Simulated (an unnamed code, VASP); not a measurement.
**BAs in two plane-wave programs**

Wanted: the spread between two codes on one cell, functional and k mesh.

Main program and level: unnamed code; plane waves, with VASP 6.6.1 beside it; zone-centre phonons at LDA.

**1. Set-up**

The structure is cubic, space group F-43m (No. 216). The conventional cell has a = 4.743 Å, b = 4.743 Å, c = 4.743 Å, α = 90.00°, β = 90.00°, γ = 90.00°. As has 4 B at 2.05 Å nearest. Nearest to B lie 4 As at 2.05 Å. Farther neighbours are not listed.

**2. The unnamed code: zone-centre phonons, LDA**

The unnamed code runs on its default PAW (the set named soft_2) files.

Second derivatives magnify differences that forces hide, and they need a tight electronic threshold.

The input, input.yaml:

```yaml
crystal:
  lattice:
    - [0.0, 2.3712535236, 2.3712535236]
    - [2.3712535236, 0.0, 2.3712535236]
    - [2.3712535236, 2.3712535236, 0.0]
  atoms:
    - { symbol: As, position: [0.75, 0.75, 0.75] }
    - { symbol: B, position: [0.0, 0.0, 0.0] }
hamiltonian:
  xc: lda
  pseudopotentials: { kind: paw }
kpoints:
  mp_grid: { grid: [8, 8, 8] }
scf:
  occupations: { method: fixed }
phonons:
  method: dfpt
  qpoints: [[0, 0, 0]]
  dielectric: true
  rigid_motions: translations
```

Run with:

```console
$ dft run input.yaml --threads 4 --pin off --max-ram 9216MiB --backend cpu --events-out ev --progress --plain --runs-dir out
```

Numbers of over 12 decimals in the logs are rounded to 6 here.

The program printed:

```text
Engine: dft, aarch64-unknown-linux-gnu
Pseudopotentials: kind: paw
Pseudopotential: As, paw, valence charge 15, recommended cutoff 420 eV (normal), As.paw
Pseudopotential: B, paw, valence charge 3, recommended cutoff 420 eV (normal), B.paw
Functional definition: SPW92
  exchange = slater_x
  correlation = pw_c
Crystal: 2 atoms, lattice volume = 26.666 Å³
Basis set: ecut = 420 eV, 531 PW (Γ), exchange–correlation on 48×48×48 points (8 copies of the dense FFT grid, shifted against one another)
Bands: 13, of which v1, the nominal top of the filled ones, is band 9 counted from 1 (8 counted from 0)
Symmetry: 24 space group operations
k-points: 95 of 512 (irreducible under 4 space group operations, time reversal used)
Non-local potential: As, projectors of the file, l = 0: 2, l = 1: 2, l = 2: 3, l = 3: 1
Non-local potential: B, projectors of the file, l = 0: 2, l = 1: 2, l = 2: 1
PAW form: soft (Blöchl's): semilocal exchange-correlation on the pseudo side does not see the compensation charge
PAW frozen core: As, regenerated for the run's functional, and the local potential with it (the file was generated under x = pbe(κ = 0.804, μ = 0.219515), c = pbe(β = 0.066725))
PAW frozen core: B, regenerated for the run's functional, and the local potential with it (the file was generated under x = pbe(κ = 0.804, μ = 0.219515), c = pbe(β = 0.066725))
PAW one-centre angular grid: As, 590 points (default); XC on 64 Gauss nodes
PAW one-centre angular grid: B, 110 points (default); XC on 64 Gauss nodes
Initial density: superposition of atomic densities (neutral atoms: chi_scale 0, normalization atom), corrected by the library's trained network
Initial wavefunctions: pseudopotential atomic-orbital guess
Functional: x = slater, c = lda
SCF iter   1: F=—  HF=-4923.530803 eV  |F-HF|=—  |Δ(HF+E_count)|=         —  Δρ=7.21e-3  dr2=1.38e-2  ethr=1.77e-3  ⟨swp⟩=4.4  Hψ=6205  notcnv=0  defer=147
preconditioner: auto → none  [insulator: Δε(μ)=1.121 eV  Ē_g=12.525 eV  n_scr=8 (ndim 8)  ℏωp=20.3 eV  f_vac=0.000  ε∞_Penn≈3.6]
SCF iter   2: F=—  HF=-4923.526383 eV  |F-HF|=—  |Δ(HF+E_count)|=   4.42e-3  Δρ=2.17e-3  dr2=7.00e-4  ethr=7.64e-5  ⟨swp⟩=2.0  Hψ=2242  notcnv=0  defer=179
SCF iter   3: F=—  HF=-4923.526055 eV  |F-HF|=—  |Δ(HF+E_count)|=   3.28e-4  Δρ=1.06e-3  dr2=1.25e-4  ethr=3.89e-6  ⟨swp⟩=2.0  Hψ=2291  notcnv=0  defer=179
SCF iter   4: F=—  HF=-4923.526031 eV  |F-HF|=—  |Δ(HF+E_count)|=   2.41e-5  Δρ=3.93e-4  dr2=1.58e-5  ethr=6.92e-7  ⟨swp⟩=1.0  Hψ=1235  notcnv=0  defer=42
SCF iter   5: F=—  HF=-4923.526027 eV  |F-HF|=—  |Δ(HF+E_count)|=   4.40e-6  Δρ=7.05e-5  dr2=5.25e-7  ethr=8.79e-8  ⟨swp⟩=2.1  Hψ=1968  notcnv=0
SCF iter   6: F=—  HF=-4923.526026 eV  |F-HF|=—  |Δ(HF+E_count)|=   4.74e-7  Δρ=6.59e-6  dr2=4.00e-9  ethr=2.91e-9  ⟨swp⟩=1.1  Hψ=1263  notcnv=0
SCF iter   7: F=-4923.526026 eV  HF=-4923.526026 eV  |F-HF|=1.36e-11  |Δ(HF+E_count)|=  5.06e-10  Δρ=3.89e-7  dr2=2.94e-11  ethr=1.00e-12  ⟨swp⟩=4.8  Hψ=6455  notcnv=0
SCF 1 converged in 7 iterations: F = -4923.526026 eV  dr2 = 2.94e-11
  greatest PAW one-centre occupation: 0.999 electrons in one spin orbital (limit 2), on the As atom at site 0 (counted from 0), in its partial waves of l = 2
NSCF: frozen V_eff on 11 k-points
DFPT response loops at Γ: preconditioner auto → none (the input reference at scf.mixing.eps_inf says where Resta's filter doesn't serve); β = 0.50; Broyden in place of MSR1
── the response to a field inside a basis, on 8×8×8 k-points: an SCF that follows is theirs, and a resumed run solves both again ──
Bands: 10, of which v1, the nominal top of the filled ones, is band 9 counted from 1 (8 counted from 0)
k-points: 60 of 512 (irreducible under 6 space group operations, time reversal used)
Initial density: handed on by an earlier stage of this run
Initial wavefunctions: pseudopotential atomic-orbital guess (no wavefunctions were taken with the density)
Eigensolver: Dense (60 Hₖ)
SCF iter   1: F=—  HF=-4923.528085 eV  |F-HF|=—  |Δ(HF+E_count)|=         —  Δρ=1.45e-4  dr2=2.59e-6  ethr=1.00e-1
preconditioner: auto → none  [insulator: Δε(μ)=1.445 eV  Ē_g=9.754 eV  n_scr=8 (ndim 8)  ℏωp=20.3 eV  f_vac=0.000  ε∞_Penn≈5.3]
SCF iter   2: F=—  HF=-4923.528083 eV  |F-HF|=—  |Δ(HF+E_count)|=   1.72e-6  Δρ=7.95e-5  dr2=6.10e-7  ethr=1.44e-8
SCF iter   3: F=-4923.528083 eV  HF=-4923.528083 eV  |F-HF|=8.26e-9  |Δ(HF+E_count)|=   6.97e-8  Δρ=2.33e-5  dr2=5.31e-8  ethr=3.39e-9
SCF 1 converged in 3 iterations: F = -4923.528083 eV  dr2 = 5.31e-8
DFPT response loops at Γ: mixed as the last ones told, above
WARN: field response: ε∞ stands inside a basis, on 8×8×8 points; the force constants stand on the 8×8×8 k-mesh, whose period is 11.36 times the interband length at k = (0.0000, 0.0000, 0.0000), direct gap 3.281 eV, under 14: take them and everything formed from them as unconverged, and compare with a denser kpoints.mp_grid
SCF converged after 7 iterations
Free energy (F): -4923.526026 eV
Harris-Foulkes:  -4923.526026 eV  (|F-HF|=1.36e-11)
Internal energy: -4923.526026 eV  (E = F + TS)
E sigma→0 (E₀):  -4923.526026 eV
Fermi energy:    11.190350 eV
--- Per-component energies (eV) ---
  E_band       = -210.967304
  E_kinetic    = 153.590516
  E_local      = -1683.945980  (includes V_loc(G=0)·N_el)
  E_nonlocal   = -651.934998
  E_hartree    = 934.257344
  E_xc         = -111.430316
  E_vxc        = -118.369597  (∫ρ·V_xc dr)
  E_paw        = -1827.856853  (= ΣΔE_a)
  E_vpaw       = 221.178250  (= ΣTr[D̂ρ^β])
  E_aug_tail   = 0.000009  (compensation charges beyond the density's cutoff)
  E_ewald      = -1738.326813
  E_core_change = 2.121064  (= ΣΔE_core)
  E_smearing   = -0.000000  (= −TS)
  E_closure    = 0.000000  (closes the sum)
  Σ components = -4923.526026   (vs F -4923.526026, Δ=0.00e0)
--- Band table (eV; the first three rows and the last of 95) ---
  k-point 0: bands = [... 5 lower, -4.3999, 11.1904, 11.1904, 11.1904, 14.4712, 14.4712, 14.4712, 16.1158]
  k-point 1: bands = [... 5 lower, -4.1397, 9.2125, 10.7425, 10.7425, 14.6290, 15.0591, 15.0591, 17.3263]
  k-point 2: bands = [... 5 lower, -3.3815, 6.2008, 10.0199, 10.0199, 14.3393, 15.8652, 15.8652, 19.1527]
  k-point 94: bands = [... 5 lower, -0.0015, 3.1682, 5.5604, 5.8625, 16.3970, 17.1654, 17.9469, 18.3769]
--- Phonons (Γ-DFPT): 2 representative perturbations + reference, on 95 of 512 k-points (Σ response iterations 6) ---
  k mesh reduced under 4 symmetry operations, with k and −k counted as one. Each operation leaves every solved perturbation unchanged. A smaller set is not considered because the run solves the response to a homogeneous field
  ASR residual: 2.033e-4 → 0.000e0 eV/Å²; symmetrization residual: 5.433e-7 eV/Å²
  ASR residual per site (eV/Å²): 2.03e-4 8.10e-5
  Γ frequencies (cm⁻¹): 0.00 0.00 0.00 695.65 695.65 695.65
  ε∞ (high-frequency dielectric tensor):
        9.685948     0.000000     0.000000
        0.000000     9.685948     0.000000
        0.000000     0.000000     9.685948
  ε⁰ (static dielectric tensor: ions relaxed, cell fixed):
        9.795282     0.000000     0.000000
        0.000000     9.795282     0.000000
        0.000000     0.000000     9.795282
  ε⁰ − ε∞ (ionic part):
        0.109334    -0.000000    -0.000000
       -0.000000     0.109334     0.000000
       -0.000000     0.000000     0.109334
  softest optical mode at Γ: 695.65 cm⁻¹; the repairs (sum rule, projections) moved no ω² at Γ by more than (1.46 cm⁻¹)²
  Born effective charges Z* (e; rows j = field, columns β = displacement):
    site 0:
         0.52046   -0.00000    0.00000
        -0.00000    0.52046    0.00000
        -0.00000    0.00000    0.52046
    site 1:
        -0.52046    0.00000   -0.00000
         0.00000   -0.52046   -0.00000
         0.00000   -0.00000   -0.52046
  Z* charge neutrality: 2.277e-4 e pre-enforcement
  solved inside a basis spanned on kpoints, on 8×8×8 k-points, its susceptibility summed on 12×12×12: ε∞ is read to err by 3.2e-2, Z* by 1.6e-2 e (field_mesh: kpoints solves on kpoints); Z* is corrected for what the basis lacks
  optical modes at Γ without the LO–TO term, one row a degenerate level:
      ω (cm⁻¹)  modes    IR ((D/Å)²/amu)
        695.65      3             1.9846
  optical modes at Γ + LO–TO along q̂ = [1.0000, 0.0000, 0.0000]:
      ω (cm⁻¹)  modes    IR ((D/Å)²/amu)
        695.65      2             1.3230
        699.57      1             0.6615
  optical modes at Γ + LO–TO along q̂ = [0.0000, 1.0000, 0.0000]:
      ω (cm⁻¹)  modes    IR ((D/Å)²/amu)
        695.65      2             1.3230
        699.57      1             0.6615
  optical modes at Γ + LO–TO along q̂ = [0.0000, 0.0000, 1.0000]:
      ω (cm⁻¹)  modes    IR ((D/Å)²/amu)
        695.65      2             1.3230
        699.57      1             0.6615
--- Phonons (arbitrary-q DFPT): 1 explicit q-point ---
  q = [0, 0, 0] (of the zone-centre solve; hermiticity 6.46e-8, symmetrization 2.53e-13): -0.00 0.00 0.00 695.65 695.65 695.65
  sum rule: each row above includes the acoustic sum rule's correction from the zone centre's row sums; it moved no ω² by more than (1.43 cm⁻¹)²
```

Wall time 8.5 s (4 threads of Arm Neoverse V2, shared host); peak memory 0.42 GiB.

(Continued in part 2 of 2.)

[Lines on the potential files, build, host, timing and source positions are cut from VASP's logs without a mark.]

[Logs are printed without paths, hosts, clocks, repeated set-up lines and the standing remarks that a program may print on its own settings, such as how far it seeks lower states.]

[Hosts, paths, dates, database ids (printed as entryN), source tags and the programs' standing remarks are cut or masked in the printed files.]
